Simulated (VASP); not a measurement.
# Si30Sb (a cell with a defect) in VASP: notebook

Runs on Si30Sb (a cell with a defect). Level: PBE. Tasks: single point.

All numbers are computed with VASP 6.6.1; they aren't measurements. Logs are shortened: lines on timing, memory, paths and dates and some standing lists are left out, and cuts for length are marked.

## 1. The cell of the first run

The cell holds a defect, 31 atoms: a = 9.474 Å, b = 9.474 Å, c = 9.474 Å, α = 109.47°, β = 109.47°, γ = 109.47°.

## 2. Single point, PBE

INCAR reads:

```
SYSTEM = Si30Sb
PREC     = Accurate       ! precision mode
ENCUT    = 400            ! plane-wave cutoff, eV
EDIFF    = 1E-6           ! SCF threshold, eV
ISMEAR   = -1             ! smearing method
SIGMA    = 0.01           ! smearing width, eV
LREAL    = Auto         
LASPH    = .TRUE.         ! aspherical terms in the spheres
NELM     = 120            ! most SCF steps
ALGO     = Normal         ! electronic algorithm
ISIF     = 2              ! what is computed and relaxed
LWAVE    = .FALSE.        ! write WAVECAR
LCHARG   = .TRUE.         ! write CHGCAR
GGA      = PE             ! functional
LELF     = .TRUE.         ! ELF
LVHAR    = .TRUE.       
NBANDS   = 84             ! bands
NELECT   = 124.0        
GGA_COMPAT= .FALSE.
```

KPOINTS reads:

```
Automatic mesh
0
G
  1 1 1
  0 0 0
```

POSCAR reads:

```
Si30Sb
1.0
   -5.4697269702      5.4697269702      5.4697269702
    5.4697269702     -5.4697269702      5.4697269702
    5.4697269702      5.4697269702     -5.4697269702
Si Sb
30 1
Direct
    0.0044076940      0.0037686586      0.2553050570
    0.0048201383      0.2547525271      0.0059069358
   -0.0021644144      0.4996924788      0.7504228048
   -0.0024523787      0.7486498780      0.5006686960
    0.2523100359      0.0013879310      0.0018413126
    0.2501310180      0.2488860438      0.7466569070
    0.2506927034      0.7459092273      0.2496272377
    0.5018934568     -0.0030858899      0.7522142278
    0.5030287693      0.2425253874      0.5009030864
    0.5037540337      0.5002433914      0.2432121537
    0.4999507211      0.7497000791     -0.0044229732
    0.7510592538     -0.0004993667      0.5007194883
    0.7487003788      0.2504403976      0.2515246011
    0.7511448555      0.5005642163      0.0000647296
    0.7626220314      0.7585962480      0.7592259892
    0.0003926332      0.0002292302      0.5008357690
   -0.0073670884      0.2471874764      0.2490508000
    0.0004014583      0.4999643186      0.0017891025
    0.0043580392      0.7513800199      0.7526320724
    0.2513523610     -0.0005386429      0.2518054658
    0.2514664248      0.2515442110      0.0004296155
    0.2444134912      0.4985340173      0.7536462616
    0.2462472542      0.7574226850      0.5007694087
    0.4999968261     -0.0005822059      0.0004583003
    0.5005814341      0.2482982178      0.7499553122
    0.5008724665      0.7489955627      0.2483475709
    0.7533188916      0.0014631250      0.7531889445
    0.7516914088      0.2490852889      0.5008587234
    0.7519040803      0.4994854763      0.2490741065
    0.7524931496      0.7524910045      0.0017145437
    0.4602423072      0.5016936308      0.5017993188
```

Potentials or basis: VASP PAW PBE potentials, release 64 (Si, Sb).

The run is started by

```bash
> cat potpaw_PBE.64/Si/POTCAR potpaw_PBE.64/Sb/POTCAR > POTCAR
> mpirun -np 1 vasp_gam > vasp.out
```

OUTCAR:

```text
SYSTEM = Si30Sb
   PREC = Accurate
   ENCUT = 400
   EDIFF = 1E-6
   ISMEAR = -1
   LREAL = Auto
   LASPH = .TRUE.
   NELM = 120
   ISIF = 2
   GGA = PE
   NELECT = 124.0

 ion  position               nearest neighbor table
   1  0.004  0.004  0.255-  16 2.35  20 2.36  17 2.36  30 2.39
   2  0.005  0.255  0.006-  18 2.35  21 2.36  17 2.37  27 2.39
   3  0.998  0.500  0.750-  22 2.33  28 2.36  19 2.36  18 2.37
   4  0.998  0.749  0.501-  23 2.33  19 2.36  29 2.36  16 2.37
   5  0.252  0.001  0.002-  24 2.36  19 2.36  21 2.38  20 2.38
   6  0.250  0.249  0.747-  16 2.35  22 2.36  25 2.36  21 2.39
[... 8 lines left out ...]
  15  0.763  0.759  0.759-  19 2.33  30 2.35  27 2.35  31 2.61
  16  0.000  0.000  0.501-   1 2.35   6 2.35  12 2.36   4 2.37
  17  0.993  0.247  0.249-  13 2.33   1 2.36   2 2.37
  18  0.000  0.500  0.002-   7 2.35   2 2.35  14 2.36   3 2.37
  19  0.004  0.751  0.753-  15 2.33   3 2.36   4 2.36   5 2.36
  20  0.251  0.999  0.252-   9 2.35   1 2.36   5 2.38   7 2.39
  21  0.251  0.252  0.000-  10 2.35   2 2.36   5 2.38   6 2.39
  22  0.244  0.499  0.754-   3 2.33   6 2.36  11 2.37
  23  0.246  0.757  0.501-   4 2.33   7 2.36   8 2.36
  24  0.500  0.999  0.000-   8 2.35  11 2.35   5 2.36  13 2.37
  25  0.501  0.248  0.750-   9 2.35   6 2.36  14 2.38   8 2.39
  26  0.501  0.749  0.248-  10 2.35   7 2.36  12 2.38  11 2.39
  27  0.753  0.001  0.753-  15 2.35   8 2.36  12 2.38   2 2.39
  28  0.752  0.249  0.501-   9 2.34   3 2.36  13 2.36  12 2.36
  29  0.752  0.499  0.249-  10 2.34  13 2.36   4 2.36  14 2.36
  30  0.752  0.752  0.002-  15 2.35  11 2.36  14 2.38   1 2.39
  31  0.460  0.502  0.502-  15 2.61  10 2.61   9 2.62

  LATTYP: Found a body centered cubic cell.
 ALAT       =    10.9394539404

  Lattice vectors:

 A1 = (  -5.4697269702,   5.4697269702,   5.4697269702)
 A2 = (   5.4697269702,  -5.4697269702,   5.4697269702)
 A3 = (   5.4697269702,   5.4697269702,  -5.4697269702)

Analysis of symmetry for initial positions (statically):
=====================================================================
 Subroutine PRICEL returns:
 Original cell was already a primitive cell.

 Routine SETGRP: Setting up the symmetry group for a
 body centered cubic supercell.

 Subroutine GETGRP returns: Found  1 space group operations
 (whereof  1 operations were pure point group operations)
 out of a pool of 48 trial point group operations.

The static configuration has the point symmetry C_1 .

Analysis of symmetry for dynamics (positions and initial velocities):
=====================================================================
 Subroutine PRICEL returns:
 Original cell was already a primitive cell.

 Routine SETGRP: Setting up the symmetry group for a
 body centered cubic supercell.

 Subroutine GETGRP returns: Found  1 space group operations
 (whereof  1 operations were pure point group operations)
 out of a pool of 48 trial point group operations.

The dynamic configuration has the point symmetry C_1 .

 Subroutine INISYM returns: Found  1 space group operations
 (whereof  1 operations are pure point group operations),
 and found     1 'primitive' translations

----------------------------------------------------------------------------------------

                                     Primitive cell

  volume of cell :     654.5713

  direct lattice vectors                    reciprocal lattice vectors
    -5.469726970  5.469726970  5.469726970     0.000000000  0.091412241  0.091412241
     5.469726970 -5.469726970  5.469726970     0.091412241  0.000000000  0.091412241
     5.469726970  5.469726970 -5.469726970     0.091412241  0.091412241  0.000000000

  length of vectors
     9.473845016  9.473845016  9.473845016     0.129276431  0.129276431  0.129276431

  position of ions in fractional coordinates (direct lattice)
     0.004407694  0.003768659  0.255305057
     0.004820138  0.254752527  0.005906936
     0.997835586  0.499692479  0.750422805
     0.997547621  0.748649878  0.500668696
     0.252310036  0.001387931  0.001841313
     0.250131018  0.248886044  0.746656907
[... 23 lines left out ...]
     0.752493150  0.752491005  0.001714544
     0.460242307  0.501693631  0.501799319

  ion indices of the primitive-cell ions
   primitive index   ion index
                 1           1
                 2           2
                 3           3
                 4           4
                 5           5
                 6           6
[... 23 lines left out ...]
                30          30
                31          31

----------------------------------------------------------------------------------------

 KPOINTS: Automatic mesh

Automatic generation of k-mesh.
 Grid dimensions read from file:
 generate k-points for:    1    1    1

 Generating k-lattice:

  Cartesian coordinates                     Fractional coordinates (reciprocal lattice)
     0.000000000  0.091412241  0.091412241     1.000000000  0.000000000  0.000000000
     0.091412241  0.000000000  0.091412241     0.000000000  1.000000000  0.000000000
     0.091412241  0.091412241  0.000000000     0.000000000  0.000000000  1.000000000

  Length of vectors
     0.129276431  0.129276431  0.129276431

  Shift w.r.t. Gamma in fractional coordinates (k-lattice)
     0.000000000  0.000000000  0.000000000

 Subroutine IBZKPT returns following result:
 ===========================================

 Found      1 irreducible k-points:

 Following reciprocal coordinates:
            Coordinates               Weight
  0.000000  0.000000  0.000000      1.000000
   k-points           NKPTS =      1   k-points in BZ     NKDIM =      1   number of bands    NBANDS=     84
   number of dos      NEDOS =    301   number of ions     NIONS =     31
   total plane-waves  NPLWV = 262144
   dimension x,y,z NGX =    64 NGY =   64 NGZ =   64
   dimension x,y,z NGXF=   128 NGYF=  128 NGZF=  128
   ions per type =              30   1
   NGX,Y,Z   is equivalent  to a cutoff of  11.23, 11.23, 11.23 a.u.
   NGXF,Y,Z  is equivalent  to a cutoff of  22.46, 22.46, 22.46 a.u.
 SYSTEM =  Si30Sb
   PREC   = accura    normal or accurate (medium, high low for compatibility)
   ISTART =      0    job   : 0-new  1-cont  2-samecut
   ICHARG =      2    charge: 1-file 2-atom 10-const
   ISPIN  =      1    spin polarized calculation?
   LNONCOLLINEAR =      F non collinear calculations
   LSORBIT =      F    spin-orbit coupling
   LASPH  =      T    aspherical Exc in radial PAW
   ENCUT  =  400.0 eV  29.40 Ry    5.42 a.u.  15.45 15.45 15.45*2*pi/ulx,y,z
   NELM   =    120;   NELMIN=  2; NELMDL= -5     # of ELM steps
   EDIFF  = 0.1E-05   stopping-criterion for ELM
   LREAL  =      T    real-space projection
   EDIFFG = 0.1E-04   stopping-criterion for IOM
   NSW    =      0    number of steps for IOM
   IBRION =     -1    ionic relax: 0-MD 1-quasi-New 2-CG
   NFREE  =      0    steps in history (QN), initial steepest desc. (CG)
   ISIF   =      2    stress and relaxation
   ISYM   =      2    0-nonsym 1-usesym 2-fastsym
   POTIM  = 0.5000    time-step for ionic-motion
   TEBEG  =    0.0;   TEEND  =   0.0 temperature during run
   PSTRESS=    0.0 pullay stress
   NELECT =     124.0000    total number of electrons
   NUPDOWN=      -1.0000    fix difference up-down
   EMIN   =  10.00;   EMAX   =-10.00  energy-range for DOS
   EFERMI =   0.00;   METHOD = LEGACY
   ISMEAR =    -1;   SIGMA  =   0.01  broadening in eV -4-tet -1-fermi 0-gaus
   EFERMI_NEDOS =   21; number of points for ismear=-14 and -15
   IALGO  =     38    algorithm
   IMIX   =      4    mixing-type and parameters
     AMIX     =   0.40;   BMIX     =  1.00
     AMIX_MAG =   1.60;   BMIX_MAG =  1.00
  volume/ion in A,a.u.               =      21.12       142.49
  Fermi-wavevector in a.u.,A,eV,Ry     =   0.940221  1.776759 12.027750  0.884015
  Thomas-Fermi vector in A             =   2.067611
   LORBIT       =      0    0 simple, 1 ext, 2 COOP (PROOUT), +10 PAW based schemes
   GGA     = PE    functional components
   LHFCALC =     F    Hartree Fock is set to
   AEXX    =    0.0000 exact exchange contribution
   IVDW    =     0    specifies the selected vdW correction
   LEPSILON=     F    determine dielectric tensor
   LRPA    =     F    only Hartree local field effects (RPA)
 non-spin polarized calculation
  energy-cutoff  :      400.00
  volume of cell :      654.57
 maximum number of plane-waves:      5997
 NGX is ok and might be reduce to    64
   NGX = 31   NGY = 31   NGZ = 31

 number of electron     123.9999994 magnetization

 Free energy of the ion-electron system (eV)
  ---------------------------------------------------
  ext. energy  EPLUGINS =         0.00000000
  ---------------------------------------------------
  free energy    TOTEN  =      -166.35679402 eV

  energy without entropy =     -166.35679386  energy(sigma->0) =     -166.35679394

 E-fermi :   6.0765     XC(G=0):  -9.2264

 val. band max:        5.9238513305   @ k =   0.0000   0.0000   0.0000
 cond. band min:       6.2354036587   @ k =   0.0000   0.0000   0.0000
 fundamental gap:      0.3115523282
 Fermi energy:         6.0765450915

 k-point     1 :       0.0000    0.0000    0.0000
  band No.  band energies     occupation
      1      -6.2772      2.00000
      2      -4.6456      2.00000
      3      -4.3475      2.00000
      4      -4.3445      2.00000
      5      -4.3355      2.00000
      6      -4.3334      2.00000
[... 66 lines left out ...]
     73       7.8948      0.00000
     74       7.9605      0.00000
 [bands above 74 left out]

------------------------ aborting loop because EDIFF is reached ----------------------------------------

  FORCE on cell =-STRESS in cart. coord.  units (eV):
  Direction    XX          YY          ZZ          XY          YZ          ZX
  --------------------------------------------------------------------------------------
  -------------------------------------------------------------------------------------
  Total       -6.3637029     -6.2897400     -6.0098732     -1.9467393      1.9141064     -1.8403493
  in kB      -15.5762726    -15.3952355    -14.7102129     -4.7649839      4.6851093     -4.5045759
  external PRESSURE =     -15.2272403 kB  Pullay stress =       0.0000000 kB

 VOLUME and BASIS-vectors are now :
 -----------------------------------------------------------------------------
  energy-cutoff  :      400.00
  volume of cell :      654.57
      direct lattice vectors                 reciprocal lattice vectors
    -5.469726970  5.469726970  5.469726970     0.000000000  0.091412241  0.091412241
     5.469726970 -5.469726970  5.469726970     0.091412241  0.000000000  0.091412241
     5.469726970  5.469726970 -5.469726970     0.091412241  0.091412241  0.000000000

 POSITION                                       TOTAL-FORCE (eV/Angst)
 -----------------------------------------------------------------------------------
      1.39295      1.39994     -1.35173        -0.003010      0.076957      0.157597
      1.39937     -1.33475      1.38748        -0.011013      0.154671      0.080805
      1.37990      6.82931      4.08646        -0.093494     -0.072513      0.080038
      1.37712      4.09992      6.81270        -0.077294      0.073589     -0.028675
     -1.36240      1.38255      1.37759        -0.140690     -0.012405     -0.013545
      4.07720      4.09082     -1.35452        -0.064314      0.007257      0.154131
[... 23 lines left out ...]
      0.00937      0.00939      8.22247         0.043909     -0.224928     -0.016945
      2.97143      2.51798      2.51682         0.507862     -0.516950     -0.525359
 -----------------------------------------------------------------------------------
    total drift:                                0.001101     -0.000792     -0.001843

  FREE ENERGIE OF THE ION-ELECTRON SYSTEM (eV)
  ---------------------------------------------------
  free  energy   TOTEN  =      -166.3567940164 eV

  energy  without entropy=     -166.3567938611  energy(sigma->0) =     -166.35679394
```

Run time: 2.2 min. Hardware: 1 thread of Intel Xeon 8481C, shared host; peak memory 0.51 GiB.

Results:

```yaml
Free_energy: -166.3568 eV
Largest_force: 0.895 eV/Å
```

Forces on the atoms (eV/Å):
```
Si  -0.003  0.077  0.158
Si  -0.011  0.155  0.081
Si  -0.093 -0.073  0.080
Si  -0.077  0.074 -0.029
Si  -0.141 -0.012 -0.014
Si  -0.064  0.007  0.154
Si  -0.051  0.154  0.016
Si  -0.161  0.053  0.014
Si  -0.160  0.156 -0.390
Si  -0.173 -0.408  0.170
Si  -0.146  0.024  0.074
Si   0.023 -0.013  0.153
Si   0.088  0.093  0.086
Si   0.013  0.145 -0.014
Si   0.410  0.171  0.175
Si  -0.018  0.024 -0.056
Si  -0.219  0.056  0.065
Si  -0.023 -0.044  0.029
Si  -0.162 -0.011 -0.014
Si   0.212  0.003 -0.056
Si   0.215 -0.051 -0.007
Si  -0.051  0.202  0.067
Si  -0.067  0.066  0.158
Si   0.030  0.019  0.022
Si   0.002 -0.213 -0.052
Si   0.003 -0.057 -0.219
Si   0.056 -0.005 -0.225
Si   0.006 -0.013  0.136
Si   0.013  0.161 -0.020
Si   0.044 -0.225 -0.017
Sb   0.508 -0.517 -0.525
```

Levels at points of the mesh, in eV from the Fermi level:
```csv
k point,band 58,band 59,band 60,band 61,band 62,band 63,band 64,band 65,band 66,band 67
"(0.00, 0.00, 0.00)",-1.78,-1.09,-1.05,-1.05,-0.15,0.16,0.16,0.26,0.27,0.30
```

Caveat: the k points lie up to 0.81 Å⁻¹ apart, too coarse for converged energies, forces and pressures; the cell carries a net charge on a neutralising background, which shifts energy and pressure; the cell is charged against a uniform background, so pressure and absolute levels hang on convention; spin-orbit coupling is left out, which moves the levels of the heavy elements.

(Continued in part 2 of 2.)
